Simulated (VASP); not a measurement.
# AgAu3 (Pm-3m) in VASP: a series of runs

Aim: see how the results for AgAu3 move with the level of theory and the settings. Levels: PBEsol, LDA. Tasks: single point.

All numbers are computed with VASP 6.6.1; they aren't measurements. Logs are shortened: lines on timing, memory, paths and dates and some standing lists are left out, and cuts for length are marked.

## 1. The cell of the first run

It takes space group Pm-3m (No. 221, cubic). Conventional cell: a = 4.122 Å, b = 4.122 Å, c = 4.122 Å, α = 90.00°, β = 90.00°, γ = 90.00°. Within 3.8 Å of Au (site symmetry 4/mmm) lie 8 Au at 2.91 Å and 4 Ag at 2.91 Å. Ag (site symmetry m-3m) has 12 Au at 2.91 Å within 3.8 Å.

## 2. Single point, PBEsol

Contents of INCAR:

```
SYSTEM = AgAu3
PREC     = Accurate       ! precision mode
ENCUT    = 520            ! plane-wave cutoff, eV
EDIFF    = 1E-7           ! SCF threshold, eV
ISMEAR   = -1             ! smearing method
SIGMA    = 0.05           ! smearing width, eV
LREAL    = .FALSE.        ! projectors in reciprocal space
LASPH    = .TRUE.         ! aspherical terms in the spheres
NELM     = 80             ! most SCF steps
ALGO     = Normal         ! electronic algorithm
ISIF     = 2              ! what is computed and relaxed
LWAVE    = .FALSE.        ! write WAVECAR
LCHARG   = .FALSE.        ! write CHGCAR
GGA      = PS             ! functional
NBANDS   = 30             ! bands
```

Contents of KPOINTS:

```
regular mesh
0
G
  7 7 7
  0 0 0
```

Contents of POSCAR:

```
AgAu3
1.0
    4.1216315400      0.0000000000      0.0000000000
    0.0000000000      4.1216315400      0.0000000000
    0.0000000000      0.0000000000      4.1216315400
Au Ag
3 1
Direct
    0.0000000000      0.0000000000      0.5000000000
    0.0000000000      0.5000000000      0.0000000000
    0.5000000000      0.0000000000      0.0000000000
    0.5000000000      0.5000000000      0.5000000000
```

Potentials or basis: VASP PAW PBE potentials, release 64 (Au, Ag).

Run with:

```console
cat potpaw_PBE.64/Au/POTCAR potpaw_PBE.64/Ag/POTCAR > POTCAR
mpirun -np 1 vasp_std > vasp.out
```

OUTCAR:

```text
SYSTEM = AgAu3
   PREC = Accurate
   ENCUT = 520
   EDIFF = 1E-7
   ISMEAR = -1
   LREAL = .FALSE.
   LASPH = .TRUE.
   NELM = 80
   ISIF = 2
   GGA = PS

 ion  position               nearest neighbor table
   1  0.000  0.000  0.500-   2 2.91   3 2.91   4 2.91   2 2.91   3 2.91   2 2.91   4 2.91   2 2.91
                             3 2.91   4 2.91   3 2.91   4 2.91
   2  0.000  0.500  0.000-   1 2.91   3 2.91   4 2.91   1 2.91   4 2.91   1 2.91   3 2.91   1 2.91
                             3 2.91   4 2.91   4 2.91   3 2.91
   3  0.500  0.000  0.000-   1 2.91   2 2.91   4 2.91   1 2.91   4 2.91   2 2.91   4 2.91   4 2.91
                             1 2.91   2 2.91   1 2.91   2 2.91
   4  0.500  0.500  0.500-   1 2.91   2 2.91   3 2.91   2 2.91   3 2.91   1 2.91   3 2.91   3 2.91
                             1 2.91   2 2.91   2 2.91   1 2.91

  LATTYP: Found a simple cubic cell.
 ALAT       =     4.1216315400

  Lattice vectors:

 A1 = (   4.1216315400,   0.0000000000,   0.0000000000)
 A2 = (   0.0000000000,   4.1216315400,   0.0000000000)
 A3 = (   0.0000000000,   0.0000000000,   4.1216315400)

Analysis of symmetry for initial positions (statically):
=====================================================================
 Subroutine PRICEL returns:
 Original cell was already a primitive cell.

 Routine SETGRP: Setting up the symmetry group for a
 simple cubic supercell.

 Subroutine GETGRP returns: Found 48 space group operations
 (whereof 48 operations were pure point group operations)
 out of a pool of 48 trial point group operations.

The static configuration has the point symmetry O_h .

Analysis of symmetry for dynamics (positions and initial velocities):
=====================================================================
 Subroutine PRICEL returns:
 Original cell was already a primitive cell.

 Routine SETGRP: Setting up the symmetry group for a
 simple cubic supercell.

 Subroutine GETGRP returns: Found 48 space group operations
 (whereof 48 operations were pure point group operations)
 out of a pool of 48 trial point group operations.

The dynamic configuration has the point symmetry O_h .

 Subroutine INISYM returns: Found 48 space group operations
 (whereof 48 operations are pure point group operations),
 and found     1 'primitive' translations

----------------------------------------------------------------------------------------
[... 90 lines left out ...]
   ENCUT  =  520.0 eV  38.22 Ry    6.18 a.u.   7.66  7.66  7.66*2*pi/ulx,y,z
   NELM   =     80;   NELMIN=  2; NELMDL= -5     # of ELM steps
   EDIFF  = 0.1E-06   stopping-criterion for ELM
   LREAL  =      F    real-space projection
   EDIFFG = 0.1E-05   stopping-criterion for IOM
   NSW    =      0    number of steps for IOM
   IBRION =     -1    ionic relax: 0-MD 1-quasi-New 2-CG
   NFREE  =      0    steps in history (QN), initial steepest desc. (CG)
   ISIF   =      2    stress and relaxation
   ISYM   =      2    0-nonsym 1-usesym 2-fastsym
   POTIM  = 0.5000    time-step for ionic-motion
   TEBEG  =    0.0;   TEEND  =   0.0 temperature during run
   PSTRESS=    0.0 pullay stress
   NELECT =      44.0000    total number of electrons
   NUPDOWN=      -1.0000    fix difference up-down
   EMIN   =  10.00;   EMAX   =-10.00  energy-range for DOS
   EFERMI =   0.00;   METHOD = LEGACY
   ISMEAR =    -1;   SIGMA  =   0.05  broadening in eV -4-tet -1-fermi 0-gaus
   EFERMI_NEDOS =   21; number of points for ismear=-14 and -15
   IALGO  =     38    algorithm
   IMIX   =      4    mixing-type and parameters
     AMIX     =   0.40;   BMIX     =  1.00
     AMIX_MAG =   1.60;   BMIX_MAG =  1.00
  volume/ion in A,a.u.               =      17.50       118.13
  Fermi-wavevector in a.u.,A,eV,Ry     =   1.402243  2.649855 26.752931  1.966285
  Thomas-Fermi vector in A             =   2.525024
   LORBIT       =      0    0 simple, 1 ext, 2 COOP (PROOUT), +10 PAW based schemes
   GGA     = PS    functional components
   LHFCALC =     F    Hartree Fock is set to
   AEXX    =    0.0000 exact exchange contribution
   IVDW    =     0    specifies the selected vdW correction
   LEPSILON=     F    determine dielectric tensor
   LRPA    =     F    only Hartree local field effects (RPA)
 non-spin polarized calculation
  energy-cutoff  :      520.00
  volume of cell :       70.02
 maximum number of plane-waves:      1899
 NGX is ok and might be reduce to    32
   NGX = 15   NGY = 15   NGZ = 15

 number of electron      43.9999987 magnetization

 Free energy of the ion-electron system (eV)
  ---------------------------------------------------
  ext. energy  EPLUGINS =         0.00000000
  ---------------------------------------------------
  free energy    TOTEN  =       -15.20739556 eV

  energy without entropy =      -15.19215140  energy(sigma->0) =      -15.19977348

 E-fermi :   8.4323     XC(G=0): -12.6118

 val. band max:        8.4096204421   @ k =   0.1429   0.0000   0.0000
 cond. band min:       8.4476108992   @ k =   0.2857   0.2857   0.0000
 fundamental gap:      0.0379904572
 Fermi energy:         8.4323095287

 k-point     1 :       0.0000    0.0000    0.0000
  band No.  band energies     occupation
      1      -0.6133      2.00000
      2       1.9192      2.00000
      3       1.9452      2.00000
      4       1.9452      2.00000
      5       2.1868      2.00000
      6       2.1868      2.00000
[... 649 lines left out ...]
     29      22.8755      0.00000
     30      22.9621      0.00000

------------------------ aborting loop because EDIFF is reached ----------------------------------------

  FORCE on cell =-STRESS in cart. coord.  units (eV):
  Direction    XX          YY          ZZ          XY          YZ          ZX
  --------------------------------------------------------------------------------------
  -------------------------------------------------------------------------------------
  Total       -2.4494897     -2.4494897     -2.4494897     -0.0000000     -0.0000000      0.0000000
  in kB      -56.0503979    -56.0503979    -56.0503979     -0.0000000     -0.0000000      0.0000000
  external PRESSURE =     -56.0503979 kB  Pullay stress =       0.0000000 kB

 VOLUME and BASIS-vectors are now :
 -----------------------------------------------------------------------------
  energy-cutoff  :      520.00
  volume of cell :       70.02
      direct lattice vectors                 reciprocal lattice vectors
     4.121631540  0.000000000  0.000000000     0.242622367  0.000000000  0.000000000
     0.000000000  4.121631540  0.000000000     0.000000000  0.242622367  0.000000000
     0.000000000  0.000000000  4.121631540     0.000000000  0.000000000  0.242622367

 POSITION                                       TOTAL-FORCE (eV/Angst)
 -----------------------------------------------------------------------------------
      0.00000      0.00000      2.06082         0.000000      0.000000      0.000000
      0.00000      2.06082      0.00000         0.000000      0.000000      0.000000
      2.06082      0.00000      0.00000         0.000000      0.000000      0.000000
      2.06082      2.06082      2.06082         0.000000      0.000000      0.000000
 -----------------------------------------------------------------------------------
    total drift:                                0.000000      0.000000     -0.000000

  FREE ENERGIE OF THE ION-ELECTRON SYSTEM (eV)
  ---------------------------------------------------
  free  energy   TOTEN  =       -15.2073955554 eV

  energy  without entropy=      -15.1921514004  energy(sigma->0) =      -15.19977348
```

OSZICAR:

```text
N       E                     dE             d eps       ncg     rms          rms(c)
DAV:   1     0.285766823679E+03    0.28577E+03   -0.22914E+04  1200   0.144E+03
DAV:   2    -0.945934121780E+01   -0.29523E+03   -0.28181E+03  1320   0.325E+02
DAV:   3    -0.165675119763E+02   -0.71082E+01   -0.70427E+01  1362   0.519E+01
DAV:   4    -0.166055103848E+02   -0.37998E-01   -0.37993E-01  1284   0.387E+00
DAV:   5    -0.166058605779E+02   -0.35019E-03   -0.35019E-03  1392   0.412E-01    0.153E+01
DAV:   6    -0.152872976459E+02    0.13186E+01   -0.32324E+00  1290   0.130E+01    0.962E+00
DAV:   7    -0.152194794900E+02    0.67818E-01   -0.17257E-01  1320   0.362E+00    0.492E+00
DAV:   8    -0.152085115930E+02    0.10968E-01   -0.23408E-02  1296   0.204E+00    0.414E-01
DAV:   9    -0.152073702651E+02    0.11413E-02   -0.33768E-03  1338   0.104E+00    0.134E-01
DAV:  10    -0.152073938282E+02   -0.23563E-04   -0.38046E-04  1290   0.146E-01    0.538E-02
DAV:  11    -0.152073947799E+02   -0.95172E-06   -0.39846E-05  1338   0.993E-02    0.164E-02
DAV:  12    -0.152073956254E+02   -0.84552E-06   -0.48552E-06  1308   0.369E-02    0.401E-03
DAV:  13    -0.152073955554E+02    0.69999E-07   -0.57429E-07  1374   0.122E-02
   1 F= -.15207396E+02 E0= -.15199773E+02  d E =-.152442E-01
```

Wall time 62 s (1 thread of AMD EPYC 7R13 (Zen 3), shared host); peak memory 0.16 GiB.

Results:

| Item | Value |
| --- | --- |
| Free energy | -15.2074 eV |
| Pressure | -5.6 GPa |
| Band gap on the k mesh | zero (band 22 reaches 9.76 eV, above the bottom of band 23 at 8.33 eV) |

Caveat: the PAW data sets were made with another functional, which shifts forces and pressure a little; spin-orbit coupling is left out, which moves the levels of the heavy elements.

## 3. Single point, LDA

Contents of INCAR:

```
PREC = Accurate
ENCUT = 520
EDIFF = 1E-7
ISMEAR = -1
SIGMA = 0.05
LREAL = False
LASPH = True
NELM = 80
ALGO = Normal
ISIF = 2
LWAVE = False
LCHARG = True
GGA = CA
LELF = True
LVHAR = True
NBANDS = 30
```

Contents of KPOINTS:

```
regular mesh
0
Gamma
  7 7 7
```

POSCAR is that of step 2.

Potentials or basis: VASP PAW LDA potentials, release 64 (Au, Ag).

Run with:

```console
cat potpaw_LDA.64/Au/POTCAR potpaw_LDA.64/Ag/POTCAR > POTCAR
mpirun -np 1 vasp_std > vasp.out
```

It used 40 s of CPU time on 1 thread of AMD EPYC 7R13 Processor (Zen 3), on a shared host.

It converged, with:

```
Free energy            : -17.1565 eV
Pressure               : -9.5 GPa
Band gap on the k mesh : zero (band 22 reaches 9.74 eV, above the bottom of band 23 at 8.30 eV)
```

Levels at points of the mesh, in eV from the Fermi level:
| k point | band 19 | band 20 | band 21 | band 22 | band 23 | band 24 | band 25 | band 26 |
| --- | --- | --- | --- | --- | --- | --- | --- | --- |
| (0.00, 0.00, 0.00) | -1.50 | -1.50 | -1.50 | 1.33 | 1.33 | 1.33 | 5.42 | 5.42 |

Caveat: spin-orbit coupling is left out, which moves the levels of the heavy elements.

## 4. Single point, PBEsol (volume scaled by 0.94)

Contents of INCAR:

```
SYSTEM = AgAu3
PREC = Accurate
ENCUT = 520
EDIFF = 1E-6
ISMEAR = -1
SIGMA = 0.05
LREAL = .False.
LASPH = .True.
NELM = 80
ALGO = Normal
ISIF = 2
LWAVE = .False.
LCHARG = .False.
GGA = PS
NBANDS = 30
```

Contents of KPOINTS:

```
regular mesh
0
Gamma
  7 7 7
  0 0 0
```

Contents of POSCAR:

```
AgAu3
1.0
    4.0374930018      0.0000000000      0.0000000000
    0.0000000000      4.0374930018      0.0000000000
    0.0000000000      0.0000000000      4.0374930018
Au Ag
3 1
Direct
    0.0000000000      0.0000000000      0.5000000000
    0.0000000000      0.5000000000      0.0000000000
    0.5000000000      0.0000000000      0.0000000000
    0.5000000000      0.5000000000      0.5000000000
```

Potentials or basis: VASP PAW PBE potentials, release 64 (Au, Ag).

Run with:

```console
cat potpaw_PBE.64/Au/POTCAR potpaw_PBE.64/Ag/POTCAR > POTCAR
mpirun -np 1 vasp_std > vasp.out
```

It took 38 s on 1 thread of AMD EPYC 9R45 (Zen 5), shared host; peak memory 0.15 GiB.

Results (log left out):

- Free energy: -15.2373 eV
- Pressure: 3.8 GPa
- Band gap on the k mesh: zero (band 22 reaches 10.69 eV, above the bottom of band 23 at 9.26 eV)

Levels at points of the mesh, in eV from the Fermi level:
```tsv
k point	band 20	band 21	band 22	band 23	band 24	band 25
(0.00, 0.00, 0.00)	-1.49	-1.49	1.17	1.17	1.17	5.89
```

Caveat: the PAW data sets were made with another functional, which shifts forces and pressure a little; spin-orbit coupling is left out, which moves the levels of the heavy elements.

## 5. Overview

| level | potentials or basis | cell | gap on the mesh (eV) | pressure (GPa) |
| --- | --- | --- | --- | --- |
| PBEsol | VASP PAW PBE potentials, release 64 (Au, Ag) | a = 4.122 Å, 4 atoms | none | -5.6 |
| LDA | VASP PAW LDA potentials, release 64 (Au, Ag) | a = 4.122 Å, 4 atoms | none | -9.5 |
| PBEsol | VASP PAW PBE potentials, release 64 (Au, Ag) | a = 4.037 Å, 4 atoms | none | 3.8 |

Alike in all rows: task single point; no spin polarisation; k mesh 7 × 7 × 7; cutoff (eV) 520; smearing fermi-dirac 0.05 eV.

Caveats: spin-orbit coupling is left out, which moves the levels of the heavy elements; the PAW data sets were made with another functional, which shifts forces and pressure a little (some runs).

Absolute energies hang on the potentials; compare differences alone.
